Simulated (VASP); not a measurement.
# LaNi2As2: structure and properties in VASP, part 12 of 15

Aim: relax LaNi2As2 with PBEsol + U, compute its properties on that cell and hold them against experiment. The start is a computed cell from the Materials Project.

VASP 6.6.1, plane waves and PAW; the level of theory is named at each step.

Still holding for the runs below: This run allows spin, but its moments start at zero, where symmetry between the spins tends to hold them, which is where the search above led. Its electron count is odd, so without a moment it is a metal by construction. A U on the itinerant d states of such a compound is hard to justify; it moves the bands at the Fermi level.

So far. Step 12 (Density of states (PBEsol + U)): The finer mesh and the other smearing move the Fermi level by -0.00 eV from the 8×8×8 run, a small shift, which tests the Fermi level alone. Of the states within 0.3 eV of the Fermi level, the largest shares in the PAW spheres are Ni d 40 %, As p 12 % and La d 9 %. The rest lies in smaller channels or between the spheres.

### Step 14. Volume scan with PBEsol + U, volume scale 0.94

Level of this step: PBEsol, DFT+U (Ni d 4 eV), zero-moment start; plane waves and PAW (La, Ni, As) (VASP).

An equation of state needs energies on both sides of the minimum, all on one mesh and cutoff.

The input, INCAR:

```
SYSTEM = LaNi2As2
PREC = Accurate
ENCUT = 400
EDIFF = 1E-06
NELM = 150
ISMEAR = 1
SIGMA = 0.2
LREAL = .FALSE.
ALGO = Normal
GGA = PS
NBANDS = 29
ISPIN = 2
MAGMOM = 0 -0 -0 0 0
LDAU = .TRUE.
LDAUTYPE = 2
LDAUL = -1 2 -1
LDAUU = 0 4 0
LDAUJ = 0 0 0
LDAUPRINT = 1
LASPH = .TRUE.
LMAXMIX = 6
AMIX = 0.2
BMIX = 1E-04
AMIX_MAG = 0.8
BMIX_MAG = 1E-04
LORBIT = 11
LWAVE = .FALSE.
LCHARG = .FALSE.
KPAR = 8
ISIF = 2
```

The input, POSCAR:

```
LaNi2As2
1.0
   -2.0004862352      2.0004862352      4.7895654847
    2.0004862352     -2.0004862352      4.7895654847
    2.0004862352      2.0004862352     -4.7895654847
La Ni As
1 2 2
Direct
    0.0000000000      0.0000000000      0.0000000000
    0.2500000000      0.7500000000      0.5000000000
    0.7500000000      0.2500000000      0.5000000000
    0.6364133079      0.6364133079      0.0000000000
    0.3635866921      0.3635866921      0.0000000000
```

The input, KPOINTS:

```
Automatic mesh
0
Gamma
8 8 8
0 0 0
```

The projector-augmented-wave data sets are La, Ni and As (PBE family, release 64).

Started as:

```bash
$ mpirun -np 8 vasp_std
```

The log of the run:

```text
[... set-up lines as in an earlier step ...]
 entering main loop
       N       E                     dE             d eps       ncg     rms          rms(c)
DAV:   1     0.284912388978E+03    0.28491E+03   -0.13599E+04  7172   0.163E+03
DAV:   2     0.122935426254E+02   -0.27262E+03   -0.25294E+03  7193   0.298E+02
DAV:   3    -0.259813943087E+02   -0.38275E+02   -0.36022E+02  8441   0.134E+02
DAV:   4    -0.288293399330E+02   -0.28479E+01   -0.28112E+01 12083   0.364E+01
DAV:   5    -0.289333698591E+02   -0.10403E+00   -0.10388E+00 10514   0.623E+00    0.162E+01
DAV:   6    -0.281533821365E+02    0.77999E+00   -0.20243E+01 11410   0.542E+01    0.100E+01
DAV:   7    -0.274853690033E+02    0.66801E+00   -0.37980E+00 10016   0.274E+01    0.721E+00
DAV:   8    -0.276384227333E+02   -0.15305E+00   -0.27568E+00 12113   0.132E+01    0.427E+00
DAV:   9    -0.274382677225E+02    0.20016E+00   -0.86386E-01 11451   0.119E+01    0.112E+00
DAV:  10    -0.274200194769E+02    0.18248E-01   -0.12741E-01 11438   0.229E+00    0.634E-01
DAV:  11    -0.274213035385E+02   -0.12841E-02   -0.19762E-02  9796   0.933E-01    0.268E-01
DAV:  12    -0.274215551363E+02   -0.25160E-03   -0.27868E-03 13608   0.433E-01    0.165E-01
DAV:  13    -0.274218556173E+02   -0.30048E-03   -0.93063E-04 10850   0.213E-01    0.670E-02
DAV:  14    -0.274219136986E+02   -0.58081E-04   -0.41665E-04 13384   0.121E-01    0.355E-02
DAV:  15    -0.274219523370E+02   -0.38638E-04   -0.13739E-04 11450   0.674E-02    0.275E-02
DAV:  16    -0.274219649020E+02   -0.12565E-04   -0.63069E-05 13494   0.599E-02    0.184E-02
DAV:  17    -0.274219694277E+02   -0.45257E-05   -0.29776E-05  9844   0.277E-02    0.157E-02
DAV:  18    -0.274219652365E+02    0.41912E-05   -0.19465E-05 13072   0.480E-02    0.545E-03
DAV:  19    -0.274219660231E+02   -0.78654E-06   -0.27387E-06  9150   0.941E-03
   1 F= -.27421966E+02 E0= -.27422964E+02  d E =0.299305E-02  mag=     0.0000
```

Wall time 63 s (8 MPI ranks of Intel Xeon Platinum 8259CL at 2.50GHz (Skylake/Cascade Lake), shared host); peak memory 3.2 GiB; 8.3 min of CPU time.

OUTCAR, selected parts (step 14):

```text
   ENCUT  =  400.0 eV  29.40 Ry    5.42 a.u.   9.07  9.07  9.07*2*pi/ulx,y,z

   NELECT =      41.0000    total number of electrons

atom =   2  type =  2  l = 2

 onsite density matrix

spin component  1

  0.9258 -0.0000  0.0000  0.0000  0.0000
 -0.0000  0.8675 -0.0000 -0.0000 -0.0000
  0.0000 -0.0000  0.8818 -0.0000  0.0000
  0.0000 -0.0000 -0.0000  0.8675 -0.0000
  0.0000 -0.0000  0.0000 -0.0000  0.8558

spin component  2

 occupancies and eigenvectors

  o =  0.8558  v =  0.0000  0.0000  0.0000  0.0000  0.0000  0.0000 -0.0000 -0.0000  0.0000  1.0000      0.0000  0.0000  0.0000  0.0000  0.0000  0.0000  0.0000  0.0000  0.0000  0.0000
  o =  0.8558  v =  0.0000 -0.0000 -0.0000 -0.0000  1.0000  0.0000  0.0000  0.0000  0.0000  0.0000      0.0000  0.0000  0.0000  0.0000  0.0000  0.0000  0.0000  0.0000  0.0000  0.0000
  o =  0.8675  v =  0.0000  0.8796 -0.0000 -0.4757  0.0000  0.0000  0.0000  0.0000  0.0000  0.0000      0.0000  0.0000  0.0000  0.0000  0.0000  0.0000  0.0000  0.0000  0.0000  0.0000
  o =  0.8675  v =  0.0000  0.4757 -0.0000  0.8796  0.0000  0.0000  0.0000  0.0000  0.0000  0.0000      0.0000  0.0000  0.0000  0.0000  0.0000  0.0000  0.0000  0.0000  0.0000  0.0000
  o =  0.8675  v =  0.0000  0.0000  0.0000  0.0000  0.0000  0.0000  0.8797  0.0000 -0.4755  0.0000      0.0000  0.0000  0.0000  0.0000  0.0000  0.0000  0.0000  0.0000  0.0000  0.0000
  o =  0.8675  v =  0.0000  0.0000  0.0000  0.0000  0.0000  0.0000  0.4755  0.0000  0.8797 -0.0000      0.0000  0.0000  0.0000  0.0000  0.0000  0.0000  0.0000  0.0000  0.0000  0.0000
  o =  0.8818  v =  0.0000 -0.0000 -1.0000 -0.0000 -0.0000  0.0000  0.0000  0.0000  0.0000  0.0000      0.0000  0.0000  0.0000  0.0000  0.0000  0.0000  0.0000  0.0000  0.0000  0.0000
  o =  0.8818  v =  0.0000  0.0000  0.0000  0.0000  0.0000  0.0000  0.0000 -1.0000 -0.0000 -0.0000      0.0000  0.0000  0.0000  0.0000  0.0000  0.0000  0.0000  0.0000  0.0000  0.0000
  o =  0.9258  v =  0.0000  0.0000  0.0000  0.0000  0.0000  1.0000  0.0000  0.0000  0.0000  0.0000      0.0000  0.0000  0.0000  0.0000  0.0000  0.0000  0.0000  0.0000  0.0000  0.0000
  o =  0.9258  v =  1.0000  0.0000  0.0000  0.0000  0.0000  0.0000  0.0000  0.0000  0.0000  0.0000      0.0000  0.0000  0.0000  0.0000  0.0000  0.0000  0.0000  0.0000  0.0000  0.0000

atom =   3  type =  2  l = 2

 onsite density matrix

spin component  1

  0.9258 -0.0000  0.0000  0.0000 -0.0000
 -0.0000  0.8675  0.0000 -0.0000 -0.0000
  0.0000  0.0000  0.8818 -0.0000 -0.0000
  0.0000 -0.0000 -0.0000  0.8675  0.0000
 -0.0000 -0.0000 -0.0000  0.0000  0.8558

spin component  2

 occupancies and eigenvectors

  o =  0.8558  v =  0.0000  0.0000  0.0000  0.0000  0.0000  0.0000 -0.0000 -0.0000 -0.0000  1.0000      0.0000  0.0000  0.0000  0.0000  0.0000  0.0000  0.0000  0.0000  0.0000  0.0000
  o =  0.8558  v =  0.0000 -0.0000  0.0000 -0.0000  1.0000  0.0000  0.0000  0.0000  0.0000  0.0000      0.0000  0.0000  0.0000  0.0000  0.0000  0.0000  0.0000  0.0000  0.0000  0.0000
  o =  0.8675  v =  0.0000  0.6116  0.0000 -0.7912 -0.0000  0.0000  0.0000  0.0000  0.0000  0.0000      0.0000  0.0000  0.0000  0.0000  0.0000  0.0000  0.0000  0.0000  0.0000  0.0000
  o =  0.8675  v =  0.0000 -0.7912 -0.0000 -0.6116 -0.0000  0.0000  0.0000  0.0000  0.0000  0.0000      0.0000  0.0000  0.0000  0.0000  0.0000  0.0000  0.0000  0.0000  0.0000  0.0000
  o =  0.8675  v =  0.0000  0.0000  0.0000  0.0000  0.0000  0.0000  0.9141 -0.0000 -0.4055  0.0000      0.0000  0.0000  0.0000  0.0000  0.0000  0.0000  0.0000  0.0000  0.0000  0.0000
  o =  0.8675  v =  0.0000  0.0000  0.0000  0.0000  0.0000  0.0000 -0.4055 -0.0000 -0.9141 -0.0000      0.0000  0.0000  0.0000  0.0000  0.0000  0.0000  0.0000  0.0000  0.0000  0.0000
  o =  0.8818  v =  0.0000  0.0000 -1.0000 -0.0000  0.0000  0.0000  0.0000  0.0000  0.0000  0.0000      0.0000  0.0000  0.0000  0.0000  0.0000  0.0000  0.0000  0.0000  0.0000  0.0000
  o =  0.8818  v =  0.0000  0.0000  0.0000  0.0000  0.0000  0.0000 -0.0000 -1.0000  0.0000 -0.0000      0.0000  0.0000  0.0000  0.0000  0.0000  0.0000  0.0000  0.0000  0.0000  0.0000
  o =  0.9258  v =  0.0000  0.0000  0.0000  0.0000  0.0000  1.0000  0.0000  0.0000  0.0000  0.0000      0.0000  0.0000  0.0000  0.0000  0.0000  0.0000  0.0000  0.0000  0.0000  0.0000
  o =  0.9258  v =  1.0000  0.0000  0.0000  0.0000  0.0000  0.0000  0.0000  0.0000  0.0000  0.0000      0.0000  0.0000  0.0000  0.0000  0.0000  0.0000  0.0000  0.0000  0.0000  0.0000

 E-fermi :  10.0098

 spin component 1
 k-point     1 :       0.0000    0.0000    0.0000
  band No.  band energies     occupation
    ...
     16       7.9589      1.00000
     17       7.9589      1.00000
     18       8.0167      1.00000
     19       8.4437      1.00000
     20       8.9789      1.00000
     21      10.5522     -0.00043
     22      10.5522     -0.00043
     23      11.9373     -0.00000
     24      12.8018     -0.00000
     25      12.9412     -0.00000
    ...

 k-point     2 :       0.1250    0.0000    0.0000
  band No.  band energies     occupation
    ...
     16       7.8753      1.00000
     17       7.9324      1.00000
     18       7.9528      1.00000
     19       8.6454      1.00000
     20       8.9808      1.00000
     21      10.2871     -0.03227
     22      10.6159     -0.00008
     23      12.1880     -0.00000
     24      12.7967     -0.00000
     25      12.9377     -0.00000
    ...

  Total        4.8134190      4.8134190      4.1880652      0.0000000      0.0000000      0.0000000
  in kB      100.5858780    100.5858780     87.5178768      0.0000000      0.0000000      0.0000000
  external PRESSURE =      96.2298776 kB  Pullay stress =       0.0000000 kB

 POSITION                                       TOTAL-FORCE (eV/Angst)
 -----------------------------------------------------------------------------------
      0.00000      0.00000      0.00000        -0.000000     -0.000000     -0.000000
      2.00049      0.00000      2.39478        -0.000000     -0.000000     -0.000000
      0.00000      2.00049      2.39478        -0.000000     -0.000000      0.000000
      0.00000      0.00000      6.09629         0.000000      0.000000     -0.356336
      0.00000      0.00000      3.48284         0.000000      0.000000      0.356336
 -----------------------------------------------------------------------------------
    total drift:                               -0.000000      0.000000     -0.000000

  FREE ENERGIE OF THE ION-ELECTRON SYSTEM (eV)
  ---------------------------------------------------
  free  energy   TOTEN  =       -27.4219660231 eV

  energy  without entropy=      -27.4249590746  energy(sigma->0) =      -27.42296371

 magnetization (x)
# of ion       s       p       d       f       tot
--------------------------------------------------
    1        0.000  -0.000   0.000   0.000   0.000
    2       -0.000  -0.000  -0.000   0.000  -0.000
    3       -0.000  -0.000  -0.000   0.000  -0.000
    4       -0.000   0.000   0.000   0.000  -0.000
    5       -0.000   0.000   0.000   0.000  -0.000
--------------------------------------------------
tot          0.000  -0.000  -0.000   0.000   0.000

[... 2 parts as in an earlier step ...]

[... 17 further parts left out ...]
```

The scan keeps the cell's shape and the fractional positions fixed.

Numbers from this step:

```yaml
scf_cycles: 19
irreducible_k_points: 59
free_energy_toten: -27.42 eV
energy_at_zero_smearing: -27.42 eV
fermi_energy: 10.01 eV
pressure: 9.623 GPa
```

Force by atom:

```tsv
atom	x (eV/Å)	y (eV/Å)	z (eV/Å)	size
La1	0.000	0.000	0.000	0.000
Ni2	0.000	0.000	0.000	0.000
Ni3	0.000	0.000	0.000	0.000
As4	0.000	0.000	-0.356	0.356
As5	0.000	0.000	0.356	0.356
```

The pressure here is 9.62 GPa.

### Step 15. Volume scan with PBEsol + U, volume scale 0.96

INCAR is that of step 14.

POSCAR, as its differences from that of step 14:

```diff
@@ -2,5 +2,5 @@
 1.0
-   -2.0004862352      2.0004862352      4.7895654847
-    2.0004862352     -2.0004862352      4.7895654847
-    2.0004862352      2.0004862352     -4.7895654847
+   -2.0145746306      2.0145746306      4.8232959304
+    2.0145746306     -2.0145746306      4.8232959304
+    2.0145746306      2.0145746306     -4.8232959304
 La Ni As
```

KPOINTS is that of step 14.

Started as:

```bash
$ mpirun -np 8 vasp_std
```

The log of the run:

```text
[... set-up lines as in an earlier step ...]
 entering main loop
       N       E                     dE             d eps       ncg     rms          rms(c)
DAV:   1     0.286465283338E+03    0.28647E+03   -0.13618E+04  7164   0.162E+03
DAV:   2     0.134457939216E+02   -0.27302E+03   -0.25313E+03  7287   0.298E+02
DAV:   3    -0.259172959642E+02   -0.39363E+02   -0.36897E+02  8426   0.135E+02
DAV:   4    -0.288373885147E+02   -0.29201E+01   -0.28861E+01 11973   0.372E+01
DAV:   5    -0.289545116108E+02   -0.11712E+00   -0.11691E+00 10712   0.662E+00    0.156E+01
DAV:   6    -0.282422910927E+02    0.71222E+00   -0.19808E+01 11348   0.530E+01    0.971E+00
DAV:   7    -0.275650532794E+02    0.67724E+00   -0.37279E+00 10103   0.270E+01    0.685E+00
DAV:   8    -0.277219058062E+02   -0.15685E+00   -0.27869E+00 12214   0.130E+01    0.423E+00
DAV:   9    -0.275225946636E+02    0.19931E+00   -0.84715E-01 11371   0.116E+01    0.115E+00
DAV:  10    -0.275044376436E+02    0.18157E-01   -0.12590E-01 11524   0.226E+00    0.636E-01
DAV:  11    -0.275055609180E+02   -0.11233E-02   -0.19265E-02  9925   0.899E-01    0.265E-01
DAV:  12    -0.275057457120E+02   -0.18479E-03   -0.28183E-03 13606   0.437E-01    0.165E-01
DAV:  13    -0.275061052066E+02   -0.35949E-03   -0.10195E-03 11248   0.208E-01    0.738E-02
DAV:  14    -0.275061363399E+02   -0.31133E-04   -0.42139E-04 13318   0.170E-01    0.357E-02
DAV:  15    -0.275061827006E+02   -0.46361E-04   -0.20264E-04 10891   0.803E-02    0.256E-02
DAV:  16    -0.275061917204E+02   -0.90198E-05   -0.45946E-05 13497   0.514E-02    0.195E-02
DAV:  17    -0.275061967654E+02   -0.50451E-05   -0.27238E-05 10081   0.262E-02    0.180E-02
DAV:  18    -0.275061912704E+02    0.54951E-05   -0.22157E-05 13194   0.531E-02    0.529E-03
DAV:  19    -0.275061920019E+02   -0.73155E-06   -0.31801E-06  9899   0.950E-03
   1 F= -.27506192E+02 E0= -.27507204E+02  d E =0.303478E-02  mag=     0.0000
```

Elapsed: 86 s, on 8 MPI ranks; peak memory 3.3 GiB.

OUTCAR, selected parts (step 15):

```text
   ENCUT  =  400.0 eV  29.40 Ry    5.42 a.u.   9.14  9.14  9.14*2*pi/ulx,y,z

   NELECT =      41.0000    total number of electrons

atom =   2  type =  2  l = 2

 onsite density matrix

spin component  1

  0.9249  0.0000  0.0000 -0.0000  0.0000
  0.0000  0.8662  0.0000  0.0000 -0.0000
  0.0000  0.0000  0.8806 -0.0000  0.0000
 -0.0000  0.0000 -0.0000  0.8662  0.0000
  0.0000 -0.0000  0.0000  0.0000  0.8531

spin component  2

 occupancies and eigenvectors

  o =  0.8531  v =  0.0000  0.0000  0.0000  0.0000 -1.0000  0.0000  0.0000  0.0000  0.0000  0.0000      0.0000  0.0000  0.0000  0.0000  0.0000  0.0000  0.0000  0.0000  0.0000  0.0000
  o =  0.8531  v =  0.0000  0.0000  0.0000  0.0000  0.0000  0.0000 -0.0000  0.0000 -0.0000  1.0000      0.0000  0.0000  0.0000  0.0000  0.0000  0.0000  0.0000  0.0000  0.0000  0.0000
  o =  0.8662  v =  0.0000 -0.0497  0.0000 -0.9988 -0.0000  0.0000  0.0000  0.0000  0.0000  0.0000      0.0000  0.0000  0.0000  0.0000  0.0000  0.0000  0.0000  0.0000  0.0000  0.0000
  o =  0.8662  v =  0.0000 -0.9988  0.0000  0.0497 -0.0000  0.0000  0.0000  0.0000  0.0000  0.0000      0.0000  0.0000  0.0000  0.0000  0.0000  0.0000  0.0000  0.0000  0.0000  0.0000
  o =  0.8662  v =  0.0000  0.0000  0.0000  0.0000  0.0000  0.0000 -0.7503 -0.0000 -0.6611 -0.0000      0.0000  0.0000  0.0000  0.0000  0.0000  0.0000  0.0000  0.0000  0.0000  0.0000
  o =  0.8662  v =  0.0000  0.0000  0.0000  0.0000  0.0000  0.0000  0.6611  0.0000 -0.7503 -0.0000      0.0000  0.0000  0.0000  0.0000  0.0000  0.0000  0.0000  0.0000  0.0000  0.0000
  o =  0.8806  v =  0.0000  0.0000  1.0000  0.0000  0.0000  0.0000  0.0000  0.0000  0.0000  0.0000      0.0000  0.0000  0.0000  0.0000  0.0000  0.0000  0.0000  0.0000  0.0000  0.0000
  o =  0.8806  v =  0.0000  0.0000  0.0000  0.0000  0.0000  0.0000 -0.0000  1.0000  0.0000 -0.0000      0.0000  0.0000  0.0000  0.0000  0.0000  0.0000  0.0000  0.0000  0.0000  0.0000
  o =  0.9249  v =  1.0000  0.0000  0.0000  0.0000  0.0000  0.0000  0.0000  0.0000  0.0000  0.0000      0.0000  0.0000  0.0000  0.0000  0.0000  0.0000  0.0000  0.0000  0.0000  0.0000
  o =  0.9249  v =  0.0000  0.0000  0.0000  0.0000  0.0000  1.0000  0.0000  0.0000  0.0000  0.0000      0.0000  0.0000  0.0000  0.0000  0.0000  0.0000  0.0000  0.0000  0.0000  0.0000

atom =   3  type =  2  l = 2

 onsite density matrix

spin component  1

  0.9249  0.0000  0.0000 -0.0000  0.0000
  0.0000  0.8662  0.0000  0.0000 -0.0000
  0.0000  0.0000  0.8806 -0.0000 -0.0000
 -0.0000  0.0000 -0.0000  0.8662  0.0000
  0.0000 -0.0000 -0.0000  0.0000  0.8531

spin component  2

 occupancies and eigenvectors

  o =  0.8531  v =  0.0000  0.0000 -0.0000 -0.0000 -1.0000  0.0000  0.0000  0.0000  0.0000  0.0000      0.0000  0.0000  0.0000  0.0000  0.0000  0.0000  0.0000  0.0000  0.0000  0.0000
  o =  0.8531  v =  0.0000  0.0000  0.0000  0.0000  0.0000  0.0000 -0.0000  0.0000  0.0000 -1.0000      0.0000  0.0000  0.0000  0.0000  0.0000  0.0000  0.0000  0.0000  0.0000  0.0000
  o =  0.8662  v =  0.0000 -0.1660 -0.0000  0.9861 -0.0000  0.0000  0.0000  0.0000  0.0000  0.0000      0.0000  0.0000  0.0000  0.0000  0.0000  0.0000  0.0000  0.0000  0.0000  0.0000
  o =  0.8662  v =  0.0000  0.9861  0.0000  0.1660  0.0000  0.0000  0.0000  0.0000  0.0000  0.0000      0.0000  0.0000  0.0000  0.0000  0.0000  0.0000  0.0000  0.0000  0.0000  0.0000
  o =  0.8662  v =  0.0000  0.0000  0.0000  0.0000  0.0000  0.0000  0.8168 -0.0000  0.5769 -0.0000      0.0000  0.0000  0.0000  0.0000  0.0000  0.0000  0.0000  0.0000  0.0000  0.0000
  o =  0.8662  v =  0.0000  0.0000  0.0000  0.0000  0.0000  0.0000  0.5769  0.0000 -0.8168 -0.0000      0.0000  0.0000  0.0000  0.0000  0.0000  0.0000  0.0000  0.0000  0.0000  0.0000
  o =  0.8806  v =  0.0000 -0.0000  1.0000  0.0000 -0.0000  0.0000  0.0000  0.0000  0.0000  0.0000      0.0000  0.0000  0.0000  0.0000  0.0000  0.0000  0.0000  0.0000  0.0000  0.0000
  o =  0.8806  v =  0.0000  0.0000  0.0000  0.0000  0.0000  0.0000  0.0000  1.0000  0.0000  0.0000      0.0000  0.0000  0.0000  0.0000  0.0000  0.0000  0.0000  0.0000  0.0000  0.0000
  o =  0.9249  v =  1.0000  0.0000  0.0000  0.0000  0.0000  0.0000  0.0000  0.0000  0.0000  0.0000      0.0000  0.0000  0.0000  0.0000  0.0000  0.0000  0.0000  0.0000  0.0000  0.0000
  o =  0.9249  v =  0.0000  0.0000  0.0000  0.0000  0.0000  1.0000  0.0000  0.0000  0.0000  0.0000      0.0000  0.0000  0.0000  0.0000  0.0000  0.0000  0.0000  0.0000  0.0000  0.0000

 E-fermi :   9.7399

 spin component 1
 k-point     1 :       0.0000    0.0000    0.0000
  band No.  band energies     occupation
    ...
     16       7.7513      1.00000
     17       7.7513      1.00000
     18       7.8114      1.00000
     19       8.2116      1.00000
     20       8.7643      1.00000
     21      10.2684     -0.00060
     22      10.2684     -0.00060
     23      11.6244     -0.00000
     24      12.4517     -0.00000
     25      12.5805     -0.00000
    ...

 k-point     2 :       0.1250   -0.0000    0.0000
  band No.  band energies     occupation
    ...
     16       7.6615      1.00000
     17       7.7296      1.00000
     18       7.7394      1.00000
     19       8.4088      1.00000
     20       8.7554      1.00000
     21      10.0140     -0.03280
     22      10.3379     -0.00010
     23      11.8669     -0.00000
     24      12.4475     -0.00000
     25      12.5787     -0.00000
    ...

  Total        3.0894683      3.0894683      2.6685639      0.0000000      0.0000000      0.0000000
  in kB       63.2155183     63.2155183     54.6031334      0.0000000      0.0000000      0.0000000
  external PRESSURE =      60.3447234 kB  Pullay stress =       0.0000000 kB

 POSITION                                       TOTAL-FORCE (eV/Angst)
 -----------------------------------------------------------------------------------
      0.00000      0.00000      0.00000         0.000000      0.000000     -0.000000
      2.01457      0.00000      2.41165         0.000000      0.000000     -0.000000
      0.00000      2.01457      2.41165         0.000000      0.000000     -0.000000
      0.00000      0.00000      6.13922         0.000000      0.000000     -0.226798
      0.00000      0.00000      3.50737        -0.000000     -0.000000      0.226798
 -----------------------------------------------------------------------------------
    total drift:                                0.000000     -0.000000     -0.000000

  FREE ENERGIE OF THE ION-ELECTRON SYSTEM (eV)
  ---------------------------------------------------
  free  energy   TOTEN  =       -27.5061920019 eV

  energy  without entropy=      -27.5092267819  energy(sigma->0) =      -27.50720360

 magnetization (x)
# of ion       s       p       d       f       tot
--------------------------------------------------
    1        0.000  -0.000   0.000   0.000   0.000
    2       -0.000  -0.000  -0.000   0.000  -0.000
    3       -0.000  -0.000  -0.000   0.000  -0.000
    4        0.000   0.000   0.000   0.000   0.000
    5        0.000   0.000   0.000   0.000   0.000
--------------------------------------------------
tot          0.000   0.000  -0.000   0.000  -0.000

[... 3 parts as in an earlier step ...]

[... 17 further parts left out ...]
```

This step gave:

- free energy (TOTEN): -27.51 eV
- energy at zero smearing: -27.51 eV
- Fermi energy: 9.740 eV
- pressure: 6.034 GPa

Force by atom:

```tsv
atom	x (eV/Å)	y (eV/Å)	z (eV/Å)	size
La1	0.000	0.000	0.000	0.000
Ni2	0.000	0.000	0.000	0.000
Ni3	0.000	0.000	0.000	0.000
As4	0.000	0.000	-0.227	0.227
As5	0.000	0.000	0.227	0.227
```

The pressure falls from 9.62 to 6.03 GPa.

The run ends at a pressure of 6.03 GPa, with forces up to 0.23 eV/Å.

(Part 12 of 15 ends here.)

[Lines on the potential files, build, host, timing and source positions are cut from VASP's logs without a mark.]

[Logs are printed without paths, hosts, clocks, repeated set-up lines and the standing remarks that a program may print on its own settings, such as how far it seeks lower states.]

[Hosts, paths, dates, database ids (printed as entryN), source tags and the programs' standing remarks are cut or masked in the printed files.]

[A measured line is paired with the nearest computed mode of its activity, which favours agreement.]

[In band tables of VASP the shares of atoms and orbitals are scaled to a sum of 1 inside the atoms' spheres.]
